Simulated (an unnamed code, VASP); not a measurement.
# TaC in two plane-wave programs, part 2 of 2

Wanted: the spread between two codes on one cell, functional and k mesh. The cell is taken from a series of runs on this material, whose earlier steps may have relaxed, scaled, displaced or heated it; both programs get it as it stands.

VASP 6.6.1 and the unnamed code.

So far: Starting point; VASP: zone-centre phonons, PBEsol, pair 1; the unnamed code: zone-centre phonons, PBEsol, pair 1; Differences.

## (5) the unnamed code: zone-centre phonons, PBEsol, pair 2

Level of this step: the unnamed code beside VASP: Kohn-Sham DFT, plane waves, PBEsol (unnamed code).

Second derivatives magnify differences that forces hide, and they need a tight electronic threshold. The cell compared in this pair holds 20.13 Å³, against 19.69 Å³ for the pair before.

The cell is taken from a series of runs on this material, whose earlier steps may have relaxed, scaled, displaced or heated it; both programs get it as it stands.

Input file input.yaml:

```yaml
crystal:
  lattice:
    - [0.0, 2.158915146, 2.158915146]
    - [2.158915146, 0.0, 2.158915146]
    - [2.158915146, 2.158915146, 0.0]
  atoms:
    - { symbol: C, position: [0.5, 0.5, 0.5] }
    - { symbol: Ta, position: [0.0, 0.0, 0.0] }
kpoints:
  mp_grid: { grid: [16, 16, 16] }
hamiltonian:
  xc: pbesol
  pseudopotentials: { kind: paw, paw: { folder: soft_1 }, xc_functional: pbe }
scf:
  occupations: { method: methfessel_paxton, width: 0.2 }
output:
  eigenvalues: true
phonons:
  method: dfpt
```

Started as:

```sh
$ dft run input.yaml --threads 4 --pin off --max-ram 10240MiB --backend cpu --events-out ev --progress --plain --runs-dir out
```

Numbers of over 12 decimals in the logs are rounded to 6 here.

What it wrote:

```text
[...]
Crystal: 2 atoms, lattice volume = 20.125 Å³
Basis set: ecut = 420 eV, 411 PW (Γ), exchange–correlation on 48×48×48 points (8 copies of the dense FFT grid, shifted against one another)
Bands: 13, of which v1, the nominal top of the filled ones, is band 9 counted from 1 (8 counted from 0)
Symmetry: 48 space group operations
k-points: 349 of 4096 (irreducible under 8 space group operations, time reversal used)
[...]
k-point 2: bands = [... 5 lower, 18.6214, 19.1514, 19.1514, 21.0773, 21.0773, 22.1877, 25.0242, 25.0242, ... 4 higher]
  k-point 348: bands = [... 5 lower, 16.1500, 16.6196, 16.6196, 23.6543, 23.6543, 26.6190, 27.6298, 29.3897, ... 4 higher]
[...]
ASR residual: 2.108e-5 → 0.000e0 eV/Å²; symmetrization residual: 9.480e-8 eV/Å²
  ASR residual per site (eV/Å²): 2.11e-5 2.13e-6
  Γ frequencies (cm⁻¹): 0.00 0.00 0.00 656.82 656.82 656.82
[...]
[key lines of the parts left out:]
SCF converged after 9 iterations
Free energy (F): -10055.288647 eV
Fermi energy:    21.806958 eV
```

Wall time 12 s (4 threads of Intel Xeon at 2.70GHz, shared host); peak memory 0.61 GiB.

## (6) VASP: zone-centre phonons, PBEsol, pair 2

The same cell, functional, mesh and smearing now go to VASP, with its own data sets.

Input file INCAR:

```
SYSTEM = TaC
PREC = Accurate
ENCUT = 600
EDIFF = 1E-08
NELM = 120
ISMEAR = 1
SIGMA = 0.2
LREAL = .FALSE.
ALGO = Normal
GGA = PS
NBANDS = 13
LASPH = .TRUE.
LORBIT = 11
LWAVE = .FALSE.
LCHARG = .FALSE.
ISIF = 2
IBRION = 8
GGA_COMPAT = .FALSE.
KPAR = 2
```

Input file POSCAR:

```
TaC
1.0
    0.0000000000      2.1589151460      2.1589151460
    2.1589151460      0.0000000000      2.1589151460
    2.1589151460      2.1589151460      0.0000000000
C Ta
1 1
Direct
    0.5000000000      0.5000000000      0.5000000000
    0.0000000000      0.0000000000      0.0000000000
```

Input file KPOINTS:

```
Automatic mesh
0
Gamma
16 16 16
0 0 0
```

The projector-augmented-wave data sets are C and Ta_pv (PBE family, release 64).

Started as:

```sh
$ mpirun -np 2 vasp_std
```

What it wrote:

```text
[banner, memory and clock lines left out]
running    2 mpi-ranks, on    1 nodes
[...]
[... a notice as in an earlier step ...]

 LDA part: xc-table for (Slater+PW92), standard interpolation
 POSCAR, INCAR and KPOINTS ok, starting setup
[...]
entering main loop
       N       E                     dE             d eps       ncg     rms          rms(c)
DAV:   1     0.874539124877E+02    0.87454E+02   -0.86556E+03  3770   0.127E+03
DAV:   2    -0.236938070648E+02   -0.11115E+03   -0.10621E+03  4440   0.325E+02
DAV:   3    -0.265658426051E+02   -0.28720E+01   -0.28425E+01  4585   0.463E+01
DAV:   4    -0.265851998456E+02   -0.19357E-01   -0.19283E-01  4160   0.401E+00
[...]
DAV:  12    -0.233404775630E+02    0.48967E-06   -0.39697E-06  4555   0.187E-02    0.284E-03
DAV:  13    -0.233404773605E+02    0.20252E-06   -0.18508E-07  4491   0.379E-03    0.240E-03
DAV:  14    -0.233404773535E+02    0.70113E-08   -0.34124E-08  4330   0.148E-03
   1 F= -.23340477E+02 E0= -.23341206E+02  d E =0.218574E-02
[...]
RMM:  11    -0.123053730975E+00   -0.77925E-07   -0.62502E-09 16901   0.284E-05    0.149E-06
RMM:  12    -0.123053743840E+00   -0.12866E-07    0.29004E-09 16885   0.101E-05    0.101E-06
RMM:  13    -0.123053745687E+00   -0.18463E-08   -0.81272E-10 11330   0.365E-06    0.609E-07
 first order change of Fermi-energy   0.17931E-03
 force on displaced ion       1 direction 1 : -17.955   0.000   0.000
 Linear response progress:
  Degree of freedom:   2/  2
       N       E                     dE             d eps       ncg     rms          rms(c)
RMM:   1    -0.137478027134E+00   -0.13748E+00    0.10809E+01  9416   0.262E+01
RMM:   2    -0.167120271403E+00   -0.29642E-01   -0.25673E-02 13826   0.154E+00    0.123E-01
RMM:   3    -0.166179640995E+00    0.94063E-03   -0.20012E-03 16549   0.358E-01    0.617E-02
RMM:   4    -0.165406904829E+00    0.77274E-03   -0.26027E-04 17538   0.130E-01    0.202E-02
[...]
RMM:  10    -0.165157681162E+00   -0.17340E-06   -0.81010E-09 18859   0.291E-04    0.140E-05
RMM:  11    -0.165157821796E+00   -0.14063E-06   -0.16877E-08 18900   0.150E-04    0.181E-06
RMM:  12    -0.165157821043E+00    0.75358E-09    0.14587E-08 18654   0.807E-05    0.201E-06
 first order change of Fermi-energy   0.13637E-03
 force on displaced ion       2 direction 1 : -17.960   0.000   0.000
 Linear response finished
```

OUTCAR, selected parts (step 6):

```text
  Total        4.4485172      4.4485172      4.4485172      0.0000000      0.0000000      0.0000000
  in kB      354.1515445    354.1515445    354.1515445      0.0000000      0.0000000      0.0000000
  external PRESSURE =     354.1515445 kB  Pullay stress =       0.0000000 kB

 POSITION                                       TOTAL-FORCE (eV/Angst)
 -----------------------------------------------------------------------------------
      2.15892      2.15892      2.15892         0.000000      0.000000      0.000000
      0.00000      0.00000      0.00000         0.000000      0.000000      0.000000
 -----------------------------------------------------------------------------------
    total drift:                                0.000000     -0.000000     -0.000000

[... 1 part as in an earlier step ...]

[... 1 further part left out ...]
```

## (7) Side by side

What differs besides the data sets and the points named for the pairs above, as far as they apply: the data sets hold 17 valence electrons in the unnamed code (on its PAW soft_1 files) and 15 in VASP. Total energies have different zeros and are not compared.

The two programs side by side:

```tsv
quantity	unnamed code	VASP	difference
optical mode 1 to 3 (cm⁻¹)	656.8	658.4	-0.24 %
```

Modes are paired by rising frequency, not by their patterns, so a pair may set unlike modes beside each other; they are those without the splitting of longitudinal modes.

## (8) the unnamed code: zone-centre phonons, PBEsol, pair 3

Second derivatives magnify differences that forces hide, and they need a tight electronic threshold. The cell compared in this pair holds 20.56 Å³, against 20.13 Å³ for the pair before.

The cell is taken from a series of runs on this material, whose earlier steps may have relaxed, scaled, displaced or heated it; both programs get it as it stands.

input.yaml, the sections that differ from step 5:

```yaml
crystal:
  lattice:
    - [0.0, 2.1744474437, 2.1744474437]
    - [2.1744474437, 0.0, 2.1744474437]
    - [2.1744474437, 2.1744474437, 0.0]
  atoms:
    - { symbol: C, position: [0.5, 0.5, 0.5] }
    - { symbol: Ta, position: [0.0, 0.0, 0.0] }
# kpoints, hamiltonian, scf, output, phonons: as in step 5
```

Started as:

```sh
$ dft run input.yaml --threads 4 --pin off --max-ram 10240MiB --backend cpu --events-out ev --progress --plain --runs-dir out
```

What it wrote:

```text
[...]
Crystal: 2 atoms, lattice volume = 20.563 Å³
Basis set: ecut = 420 eV, 411 PW (Γ), exchange–correlation on 48×48×48 points (8 copies of the dense FFT grid, shifted against one another)
Bands: 13, of which v1, the nominal top of the filled ones, is band 9 counted from 1 (8 counted from 0)
Symmetry: 48 space group operations
k-points: 349 of 4096 (irreducible under 8 space group operations, time reversal used)
[...]
k-point 2: bands = [... 5 lower, 18.1896, 18.7153, 18.7153, 20.6080, 20.6080, 21.6873, 24.4533, 24.4533, ... 4 higher]
  k-point 348: bands = [... 5 lower, 15.7526, 16.1790, 16.1790, 23.1175, 23.1175, 25.9742, 26.9407, 28.6315, ... 4 higher]
[...]
ASR residual: 2.178e-5 → 0.000e0 eV/Å²; symmetrization residual: 1.778e-7 eV/Å²
  ASR residual per site (eV/Å²): 2.18e-5 2.63e-6
  Γ frequencies (cm⁻¹): 0.00 0.00 0.00 633.04 633.04 633.04
[...]
[key lines of the parts left out:]
SCF converged after 9 iterations
Free energy (F): -10055.368314 eV
Fermi energy:    21.317961 eV
```

Elapsed: 10 s, on 4 threads of Intel Xeon at 2.70GHz, shared host; peak memory 0.61 GiB.

## (9) VASP: zone-centre phonons, PBEsol, pair 3

The same cell, functional, mesh and smearing now go to VASP, with its own data sets.

INCAR is that of step 6.

Input file POSCAR:

```
TaC
1.0
    0.0000000000      2.1744474437      2.1744474437
    2.1744474437      0.0000000000      2.1744474437
    2.1744474437      2.1744474437      0.0000000000
C Ta
1 1
Direct
    0.5000000000      0.5000000000      0.5000000000
    0.0000000000      0.0000000000      0.0000000000
```

KPOINTS is that of step 6.

Started as:

```sh
$ mpirun -np 2 vasp_std
```

What it wrote:

```text
[... set-up lines as in an earlier step ...]
 entering main loop
       N       E                     dE             d eps       ncg     rms          rms(c)
DAV:   1     0.873463088457E+02    0.87346E+02   -0.87048E+03  3770   0.127E+03
DAV:   2    -0.236626285767E+02   -0.11101E+03   -0.10564E+03  4598   0.320E+02
DAV:   3    -0.266457277102E+02   -0.29831E+01   -0.29561E+01  4515   0.466E+01
DAV:   4    -0.266662396231E+02   -0.20512E-01   -0.20485E-01  4285   0.414E+00
[...]
DAV:  13    -0.234236670318E+02    0.28289E-06   -0.23782E-07  4531   0.437E-03    0.256E-03
DAV:  14    -0.234236670201E+02    0.11685E-07   -0.45251E-08  4365   0.169E-03    0.135E-04
DAV:  15    -0.234236670279E+02   -0.77384E-08   -0.15993E-09  2075   0.408E-04
   1 F= -.23423667E+02 E0= -.23424460E+02  d E =0.237753E-02
 Linear response reoptimize wavefunctions to high precision
DAV:   1    -0.234236670272E+02    0.69554E-09   -0.17278E-10  2420   0.134E-04
DAV:   2    -0.234236670272E+02   -0.10687E-10   -0.87448E-12  1970   0.302E-05
 Linear response DOF=           2
 Linear response progress:
[...]
RMM:  11    -0.122510824786E+00   -0.78043E-07   -0.36794E-09 16973   0.284E-05    0.138E-06
RMM:  12    -0.122510839257E+00   -0.14472E-07    0.82776E-10 16781   0.988E-06    0.981E-07
RMM:  13    -0.122510840498E+00   -0.12411E-08   -0.16444E-09 11278   0.357E-06    0.606E-07
 first order change of Fermi-energy   0.15654E-03
 force on displaced ion       1 direction 1 : -16.673   0.000   0.000
 Linear response progress:
  Degree of freedom:   2/  2
       N       E                     dE             d eps       ncg     rms          rms(c)
RMM:   1    -0.138638816031E+00   -0.13864E+00    0.10826E+01  9408   0.263E+01
RMM:   2    -0.168078154925E+00   -0.29439E-01   -0.26120E-02 13842   0.156E+00    0.122E-01
RMM:   3    -0.167131637397E+00    0.94652E-03   -0.20327E-03 16576   0.357E-01    0.610E-02
RMM:   4    -0.166355379495E+00    0.77626E-03   -0.26193E-04 17566   0.130E-01    0.202E-02
[...]
RMM:  10    -0.166100520001E+00   -0.20247E-06   -0.21012E-07 18670   0.305E-04    0.139E-05
RMM:  11    -0.166100659624E+00   -0.13962E-06   -0.15452E-07 18945   0.158E-04    0.197E-06
RMM:  12    -0.166100657840E+00    0.17842E-08   -0.61741E-08 18625   0.860E-05    0.206E-06
 first order change of Fermi-energy   0.18015E-03
 force on displaced ion       2 direction 1 : -16.678   0.000   0.000
 Linear response finished
```

From OUTCAR (step 9):

```text
  Total        3.2539060      3.2539060      3.2539060     -0.0000000     -0.0000000      0.0000000
  in kB      253.5355390    253.5355390    253.5355390     -0.0000000     -0.0000000      0.0000000
  external PRESSURE =     253.5355390 kB  Pullay stress =       0.0000000 kB

 POSITION                                       TOTAL-FORCE (eV/Angst)
 -----------------------------------------------------------------------------------
      2.17445      2.17445      2.17445         0.000000      0.000000     -0.000000
      0.00000      0.00000      0.00000        -0.000000     -0.000000      0.000000
 -----------------------------------------------------------------------------------
    total drift:                                0.000000      0.000000      0.000000

[... 1 part as in an earlier step ...]

[... 1 further part left out ...]
```

## (10) Side by side

What differs besides the data sets and the points named for the pairs above, as far as they apply: the data sets hold 17 valence electrons in the unnamed code (on its PAW soft_1 files) and 15 in VASP. Total energies have different zeros and are not compared.

Compared:

```tsv
quantity	unnamed code	VASP	difference
optical mode 1 to 3 (cm⁻¹)	633.0	634.5	-0.23 %
```

Modes are paired by rising frequency, not by their patterns, so a pair may set unlike modes beside each other; they are those without the splitting of longitudinal modes.

## (11) Outcome

| Item | Value |
| --- | --- |
| r.m.s. difference of the optical zone-centre modes, each program's sorted by frequency (zone-centre phonons, PBEsol, pair 1) | 1.8 cm⁻¹ |
| r.m.s. difference of the optical zone-centre modes, each program's sorted by frequency (zone-centre phonons, PBEsol, pair 2) | 1.6 cm⁻¹ |
| r.m.s. difference of the optical zone-centre modes, each program's sorted by frequency (zone-centre phonons, PBEsol, pair 3) | 1.4 cm⁻¹ |

In words: The r.m.s. difference of the optical zone-centre modes, each program's sorted by frequency is 1.8 cm⁻¹ (zone-centre phonons, PBEsol, pair 1). The data sets hold unlike numbers of valence electrons (17 in the unnamed code and 15 in VASP), so part of the differences may come from the potentials. Such differences can come from data sets, numerical settings and the points named under the comparisons, not from the functional's error against experiment.

[Lines on the potential files, build, host, timing and source positions are cut from VASP's logs without a mark.]

[Logs are printed without paths, hosts, clocks, repeated set-up lines and the standing remarks that a program may print on its own settings, such as how far it seeks lower states.]

[Hosts, paths, dates, database ids (printed as entryN), source tags and the programs' standing remarks are cut or masked in the printed files.]

[VASP runs that did not converge can be left out without a line of their own.]
